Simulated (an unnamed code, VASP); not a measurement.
# Cross-check of AlP between VASP and the unnamed code

One calculation is typed for both programs; each brings its own data sets and cutoff. How far apart do they land? The cell is taken from a series of runs on this material, whose earlier steps may have relaxed, scaled, displaced or heated it; both programs get it as it stands.

Program: the unnamed code. Level of theory: plane waves, with VASP 6.6.1 beside it; single point at PBE. Results are calculated unless marked as measured.

**1. Starting point**

Symmetry: F-43m, No. 216, cubic system. The conventional cell has a = 5.451 Å, b = 5.451 Å, c = 5.451 Å, α = 90.00°, β = 90.00°, γ = 90.00°. Nearest to Al lie 4 P at 2.36 Å. Nearest to P lie 4 Al at 2.36 Å. Farther neighbours are not listed.

**2. VASP: single point, PBE**

With cell and atoms fixed, the geometry can't cause a difference; cores, projectors, grids and the points listed under the comparison can.

Lines of VASP's logs that name or quote its potential files are left out.

INCAR

```
SYSTEM = AlP
PREC = Accurate
ENCUT = 400
EDIFF = 1E-06
NELM = 100
ISMEAR = -1
SIGMA = 0.02
LREAL = .FALSE.
ALGO = Normal
GGA = PE
NBANDS = 14
LORBIT = 11
LWAVE = .FALSE.
LCHARG = .FALSE.
KPAR = 8
ISIF = 2
```

POSCAR

```
AlP
1.0
    3.8540855109      0.0000000000      0.0000000000
    0.0000000000      3.8540855109      0.0000000000
    0.0000000000      0.0000000000      5.4515500000
Al P
2 2
Direct
    0.0000000000      0.0000000000      0.0000000000
    0.5000000000      0.5000000000      0.5000000000
    0.5000000000      0.0000000000      0.2500000000
    0.0000000000      0.5000000000      0.7500000000
```

KPOINTS

```
Automatic mesh
0
Gamma
8 8 6
0 0 0
```

The projector-augmented-wave data sets are Al and P (PBE family, release 64).

The run is started by

```console
> mpirun -np 8 vasp_std
```

Numbers of over 12 decimals in the logs are rounded to 6 here.

The log of the run:

```text
[banner, memory and clock lines left out]
running    8 mpi-ranks, on    1 nodes
 distrk:  each k-point on    1 cores,    8 groups
 distr:  one band on    1 cores,    1 groups

 POSCAR found type information on POSCAR AlP
 POSCAR found :  2 types and       4 ions
|                                                                             |
|           W    W    AA    RRRRR   N    N  II  N    N   GGGG   !!!           |
|           W    W   A  A   R    R  NN   N  II  NN   N  G    G  !!!           |
|           W    W  A    A  R    R  N N  N  II  N N  N  G       !!!           |
|           W WW W  AAAAAA  RRRRR   N  N N  II  N  N N  G  GGG   !            |
|           WW  WW  A    A  R   R   N   NN  II  N   NN  G    G                |
|           W    W  A    A  R    R  N    N  II  N    N   GGGG   !!!           |
|                                                                             |
|     For optimal performance we recommend to set                             |
|       NCORE = 2 up to number-of-cores-per-socket                            |
|     NCORE specifies how many cores store one orbital (NPAR=cpu/NCORE).      |
|     This setting can greatly improve the performance of VASP for DFT.       |
|     The default, NCORE=1 might be grossly inefficient on modern             |
|     multi-core architectures or massively parallel machines. Do your        |
|     Unfortunately you need to use the default for GW and RPA                |
|     calculations (for HF NCORE is supported but not extensively tested      |
|     yet).                                                                   |
|                                                                             |

 LDA part: xc-table for (Slater+PW92), standard interpolation
 POSCAR, INCAR and KPOINTS ok, starting setup
 FFT: planning ... GRIDC
 FFT: planning ... GRID_SOFT
 FFT: planning ... GRID
 WAVECAR not read
 entering main loop
       N       E                     dE             d eps       ncg     rms          rms(c)
DAV:   1     0.299481649645E+02    0.29948E+02   -0.49986E+03  1680   0.726E+02
DAV:   2    -0.189073699036E+02   -0.48856E+02   -0.44851E+02  2338   0.125E+02
DAV:   3    -0.214057412487E+02   -0.24984E+01   -0.24874E+01  2202   0.287E+01
DAV:   4    -0.214368104414E+02   -0.31069E-01   -0.31060E-01  2046   0.413E+00
DAV:   5    -0.214375151747E+02   -0.70473E-03   -0.70466E-03  2244   0.593E-01    0.642E+00
DAV:   6    -0.208198945015E+02    0.61762E+00   -0.95420E-01  1836   0.458E+00    0.413E+00
DAV:   7    -0.207331741290E+02    0.86720E-01   -0.39489E-01  2076   0.304E+00    0.188E+00
DAV:   8    -0.207338056288E+02   -0.63150E-03   -0.30739E-02  1896   0.994E-01    0.301E-01
DAV:   9    -0.207335599196E+02    0.24571E-03   -0.13535E-03  2088   0.238E-01    0.111E-01
DAV:  10    -0.207338847332E+02   -0.32481E-03   -0.48648E-04  1884   0.140E-01    0.194E-02
DAV:  11    -0.207338752702E+02    0.94629E-05   -0.56031E-05  2124   0.383E-02    0.227E-02
DAV:  12    -0.207338766283E+02   -0.13580E-05   -0.35130E-06  1986   0.122E-02    0.152E-02
DAV:  13    -0.207338774070E+02   -0.77878E-06   -0.32152E-06  1908   0.908E-03
   1 F= -.20733877E+02 E0= -.20733877E+02  d E =-.123700E-11
```

From OUTCAR (step 2):

```text
ion  position               nearest neighbor table
   1  0.000  0.000  0.000-   3 2.36   4 2.36   4 2.36   3 2.36
   2  0.500  0.500  0.500-   3 2.36   4 2.36   3 2.36   4 2.36
   3  0.500  0.000  0.250-   1 2.36   2 2.36   2 2.36   1 2.36
   4  0.000  0.500  0.750-   1 2.36   2 2.36   1 2.36   2 2.36

  LATTYP: Found a simple tetragonal cell.
 ALAT       =     3.8540855109
 C/A-ratio  =     1.4144860005

 Subroutine GETGRP returns: Found  8 space group operations
 (whereof  8 operations were pure point group operations)

The static configuration has the point symmetry D_2d.

 Found     60 irreducible k-points:

   k-points           NKPTS =     60   k-points in BZ     NKDIM =     60   number of bands    NBANDS=     14

   dimension x,y,z NGX =    28 NGY =   28 NGZ =   36
   dimension x,y,z NGXF=    56 NGYF=   56 NGZF=   72

   ENCUT  =  400.0 eV  29.40 Ry    5.42 a.u.   6.29  6.29  8.89*2*pi/ulx,y,z

   NELECT =      16.0000    total number of electrons

 k-points in reciprocal lattice and weights: Automatic mesh
   0.00000000  0.00000000  0.00000000       0.003
   0.12500000  0.00000000  0.00000000       0.010
   0.25000000  0.00000000  0.00000000       0.010
   0.37500000  0.00000000  0.00000000       0.010
   0.50000000  0.00000000  0.00000000       0.005
   0.12500000  0.12500000  0.00000000       0.010
   0.25000000  0.12500000  0.00000000       0.021
   0.37500000  0.12500000  0.00000000       0.021
   0.50000000  0.12500000  0.00000000       0.010
[...]
0.50000000  0.37500000  0.50000000       0.010
   0.50000000  0.50000000  0.50000000       0.003

 average (electrostatic) potential at core
       1 -74.9872       2 -74.9872       3 -82.5148       4 -82.5148

 E-fermi :   5.0833

 k-point     1 :       0.0000    0.0000    0.0000
  band No.  band energies     occupation
    ...
      4       2.5147      2.00000
      5       2.5147      2.00000
      6       4.6259      2.00000
      7       4.6269      2.00000
      8       4.6269      2.00000
      9       6.1967      0.00000
     10       7.0939      0.00000
     11       7.9757      0.00000
     12       9.1954      0.00000
     13       9.1954      0.00000
    ...

 k-point     2 :       0.1250    0.0000    0.0000
  band No.  band energies     occupation
    ...
      4       1.9368      2.00000
      5       2.6107      2.00000
      6       3.8192      2.00000
      7       4.3466      2.00000
      8       4.5998      2.00000
      9       6.5746      0.00000
     10       7.8310      0.00000
     11       8.4824      0.00000
     12       9.1852      0.00000
     13       9.3070      0.00000
    ...

 k-point     3 :       0.2500    0.0000    0.0000
  band No.  band energies     occupation
    ...
      4       1.1880      2.00000
      5       2.4381      2.00000
      6       2.8869      2.00000
      7       3.6120      2.00000
      8       4.4823      2.00000
      9       7.0589      0.00000
     10       8.9085      0.00000
     11       9.3581      0.00000
     12       9.6305      0.00000
     13       9.7530      0.00000
    ...

  Total        1.3398879      1.3398879      1.3262091      0.0000000      0.0000000      0.0000000
  in kB       26.5104037     26.5104037     26.2397617      0.0000000      0.0000000      0.0000000
  external PRESSURE =      26.4201897 kB  Pullay stress =       0.0000000 kB

  energy-cutoff  :      400.00
  volume of cell :       80.98
      direct lattice vectors                 reciprocal lattice vectors
     3.854085511  0.000000000  0.000000000     0.259464923  0.000000000  0.000000000
     0.000000000  3.854085511  0.000000000     0.000000000  0.259464923  0.000000000
     0.000000000  0.000000000  5.451550000     0.000000000  0.000000000  0.183434069

 POSITION                                       TOTAL-FORCE (eV/Angst)
 -----------------------------------------------------------------------------------
      0.00000      0.00000      0.00000         0.000000      0.000000     -0.000000
      1.92704      1.92704      2.72578         0.000000      0.000000     -0.000000
      1.92704      0.00000      1.36289         0.000000      0.000000      0.000000
      0.00000      1.92704      4.08866         0.000000     -0.000000      0.000000
 -----------------------------------------------------------------------------------
    total drift:                               -0.000000     -0.000000      0.000000

  FREE ENERGIE OF THE ION-ELECTRON SYSTEM (eV)
  ---------------------------------------------------
  free  energy   TOTEN  =       -20.7338774070 eV

  energy  without entropy=      -20.7338774070  energy(sigma->0) =      -20.73387741

 total charge
# of ion       s       p       d       tot
------------------------------------------
    1        0.396   0.388   0.000   0.784
    2        0.396   0.388   0.000   0.784
    3        1.010   1.600   0.000   2.610
    4        1.010   1.600   0.000   2.610
--------------------------------------------------
tot          2.812   3.977   0.000   6.789

[... 3 further parts left out ...]
```

The run ends at a pressure of 2.64 GPa.

**3. The unnamed code: single point, PBE**

The unnamed code runs on its default PAW (the set named soft_2) files.

The same cell, functional, mesh and smearing now go to the unnamed code, which takes its cutoff from its data sets.

input.yaml

```yaml
crystal:
  lattice:
    - [3.8540855109, 0.0, 0.0]
    - [0.0, 3.8540855109, 0.0]
    - [0.0, 0.0, 5.45155]
  atoms:
    - { symbol: Al, position: [0.0, 0.0, 0.0] }
    - { symbol: P, position: [0.5, 0.0, 0.25] }
    - { symbol: Al, position: [0.5, 0.5, 0.5] }
    - { symbol: P, position: [0.0, 0.5, 0.75] }
kpoints:
  mp_grid: { grid: [8, 8, 6] }
scf:
  occupations: { method: fermi_dirac, width: 0.02 }
  n_extra_bands: 8
hamiltonian:
  xc: pbe
  pseudopotentials: { kind: paw }
output:
  forces: true
  stress: true
  write_potential: true
  volumetric_format: []
  dos:
    projected: true
    de: 0.05
    e_range: [-30, 12]
    nscf_kmesh: { grid: [12, 12, 8] }
```

The run is started by

```console
> dft run input.yaml --threads 8 --pin off --max-ram 12288MiB --backend cpu --events-out ev --progress --plain --runs-dir out
```

The log of the run:

```text
scf.n_extra_bands = 8 over 8 filled bands (N_el = 16.0): the run solves 16 bands
Engine: dft, x86_64-unknown-linux-gnu
Pseudopotentials: kind: paw
Pseudopotential: Al, paw, valence charge 3, recommended cutoff 420 eV (normal), Al.paw
Pseudopotential: P, paw, valence charge 5, recommended cutoff 420 eV (normal), P.paw
Functional definition: PBE
  parameter kappa = 0.804
  parameter beta = 0.066725
  exchange = pbe_x(kappa = kappa, mu = beta*pi^2/3)
  correlation = pbe_c(beta = beta)
Crystal: 4 atoms, lattice volume = 80.977 Å³
Basis set: ecut = 420 eV, 1539 PW (Γ), exchange–correlation on 54×54×80 points (8 copies of the dense FFT grid, shifted against one another)
Bands: 16, of which v1, the nominal top of the filled ones, is band 8 counted from 1 (7 counted from 0)
Symmetry: 16 space group operations
Space group: I-4m2 (ITA 119), of the structure as read, at distance tolerance 4.3e-5 Å
k-points: 60 of 384 (time reversal used)
Non-local potential: Al, projectors of the file, l = 0: 2, l = 1: 2, l = 2: 1
Non-local potential: P, projectors of the file, l = 0: 2, l = 1: 2, l = 2: 2
PAW form: soft (Blöchl's): semilocal exchange-correlation on the pseudo side does not see the compensation charge
PAW one-centre angular grid: Al, 110 points (default); XC on 64 Gauss nodes
PAW one-centre angular grid: P, 110 points (default); XC on 64 Gauss nodes
Initial density: superposition of atomic densities (neutral atoms: chi_scale 0, normalization atom), corrected by the library's trained network
Initial wavefunctions: pseudopotential atomic-orbital guess
Functional: x = pbe(κ = 0.804, μ = 0.219515), c = pbe(β = 0.066725)
SCF iter   1: F=—  HF=-2588.867098 eV  |F-HF|=—  |Δ(HF+E_count)|=         —  Δρ=1.28e-3  dr2=2.24e-3  ethr=1.77e-3  ⟨swp⟩=7.7  Hψ=7197  notcnv=0  defer=2
preconditioner: auto → none  [insulator: Δε(μ)=1.556 eV  Ē_g=9.967 eV  σ=0.020 eV  W_gap=1.00  n_scr=14 (ndim 8)  ℏωp=16.5 eV  f_vac=0.000  D(μ)=0.00/eV (n_scr^D=0)  ε∞_Penn≈3.7]
SCF iter   2: F=—  HF=-2588.866412 eV  |F-HF|=—  |Δ(HF+E_count)|=   6.86e-4  Δρ=5.04e-4  dr2=2.97e-4  ethr=1.40e-5  ⟨swp⟩=2.4  Hψ=2136  notcnv=0  defer=137
SCF iter   3: F=—  HF=-2588.866477 eV  |F-HF|=—  |Δ(HF+E_count)|=   6.49e-5  Δρ=9.52e-5  dr2=4.79e-6  ethr=1.86e-6  ⟨swp⟩=2.5  Hψ=1278  notcnv=0  defer=137
SCF iter   4: F=—  HF=-2588.866488 eV  |F-HF|=—  |Δ(HF+E_count)|=   1.06e-5  Δρ=1.72e-5  dr2=3.29e-7  ethr=2.99e-8  ⟨swp⟩=2.3  Hψ=1353  notcnv=0  defer=137
iter 5 did not close the SCF: its close was put off for the readings that it lacked (scf_convergence_deferred on its scf_iter line)
SCF iter   5: F=-2588.866488 eV  HF=-2588.866488 eV  |F-HF|=6.78e-10  |Δ(HF+E_count)|=   1.11e-7  Δρ=2.95e-6  dr2=6.40e-9  ethr=2.06e-9  ⟨swp⟩=2.6  Hψ=1262  notcnv=0  defer=137
SCF iter   6: F=-2588.866488 eV  HF=-2588.866488 eV  |F-HF|=2.82e-11  |Δ(HF+E_count)|=   1.30e-9  Δρ=2.66e-7  dr2=7.99e-11  ethr=4.00e-11  ⟨swp⟩=11.5  Hψ=7085  notcnv=0
SCF 1 converged in 6 iterations: F = -2588.866488 eV  dr2 = 7.99e-11
  greatest PAW one-centre occupation: 0.781 electrons in one spin orbital (limit 2), on the P atom at site 3 (counted from 0), in its partial waves of l = 0
NSCF: frozen V_eff on 140 k-points
SCF converged after 6 iterations
Free energy (F): -2588.866488 eV
Harris-Foulkes:  -2588.866488 eV  (|F-HF|=2.82e-11)
Internal energy: -2588.866488 eV  (E = F + TS)
E sigma→0 (E₀):  -2588.866488 eV
Fermi energy:    5.881821 eV
--- Per-component energies (eV) ---
  E_band       = 10.255444
  E_kinetic    = 188.203785
  E_local      = -163.672284  (includes V_loc(G=0)·N_el)
  E_nonlocal   = 89.433234
  E_hartree    = 49.770635
  E_xc         = -203.339438
  E_vxc        = -180.457237  (∫ρ·V_xc dr)
  E_paw        = -2073.901507  (= ΣΔE_a)
  E_vpaw       = -22.793284  (= ΣTr[D̂ρ^β])
  E_aug_tail   = 0.000002  (compensation charges beyond the density's cutoff)
  E_ewald      = -475.360914
  E_smearing   = -0.000000  (= −TS)
  E_closure    = -0.000000  (closes the sum)
  Σ components = -2588.866488   (vs F -2588.866488, Δ=0.00e0)
--- Forces (eV/Å), atoms counted from 1 ---
  atom   1  Al     0.00000000    -0.00000000     0.00000000
  atom   2  P     -0.00000000    -0.00000000    -0.00000000
  atom   3  Al     0.00000000     0.00000000     0.00000000
  atom   4  P     -0.00000000    -0.00000000    -0.00000000
  max |Σ_I F_I| component: 4.51e-17 eV/Å
--- Stress (GPa, compression-positive) ---
        2.755627       0.000000      -0.000000
        0.000000       2.755627      -0.000000
        0.000000      -0.000000       2.729220
  P = ⅓ Tr σ = 2.7468 GPa (27.468 kbar)
--- Band table (eV; the first three rows and the last of 60) ---
  k-point 0: bands = [... 4 lower, 2.9848, 5.0922, 5.0932, 5.0932, 6.6654, 7.5627, 8.4437, 9.6637, ... 4 higher]
  k-point 1: bands = [... 4 lower, 3.0804, 4.5186, 4.8609, 4.8609, 6.8405, 7.7356, 9.0439, 9.3635, ... 4 higher]
  k-point 2: bands = [... 4 lower, 3.3607, 3.3993, 4.3458, 4.3458, 7.3129, 8.2815, 8.6939, 9.8123, ... 4 higher]
  k-point 59: bands = [... 4 lower, 1.9071, 1.9071, 2.2689, 2.2689, 9.4119, 9.4119, 11.0558, 11.0558, ... 4 higher]
```

The job ended after 2.1 s (8 threads of AMD EPYC 9B14 (Zen 4), shared host; peak memory 0.54 GiB).

In the SCF lines HF is the Harris–Foulkes energy and dr2 the Hartree energy of the density residual, in eV; the loop may stop once dr2 is under the threshold and the program's other checks hold. Hψ counts applications of the Hamiltonian.

**4. Side by side**

Known differences besides the potentials themselves: the cutoff is 420 eV in the unnamed code and 400 eV in VASP; VASP leaves aspherical gradient terms in its spheres out (LASPH is not set), the unnamed code keeps them. Total energies have different zeros and are not compared.

The two programs side by side:

| quantity | unnamed code | VASP | difference |
| --- | --- | --- | --- |
| pressure (GPa) | 2.75 | 2.64 | +0.10 |
| gap on the k mesh (eV) | 1.571 | 1.569 | +0.002 |

A gap on the mesh is an upper bound, since the band edges may lie between its points.

**5. Results**

```json
{"difference in gap on the k mesh (single point, PBE)": "0.0024 eV"}
```

**Reading.** The difference in gap on the k mesh is 0.0024 eV (single point, PBE), within the 0.08 eV picked in this series as the mark of a large difference. How closely two codes agree says nothing of how well the functional describes the real material.

[Lines on the potential files, build, host, timing and source positions are cut from VASP's logs without a mark.]

[Logs are printed without paths, hosts, clocks, repeated set-up lines and the standing remarks that a program may print on its own settings, such as how far it seeks lower states.]

[Hosts, paths, dates, database ids (printed as entryN), source tags and the programs' standing remarks are cut or masked in the printed files.]
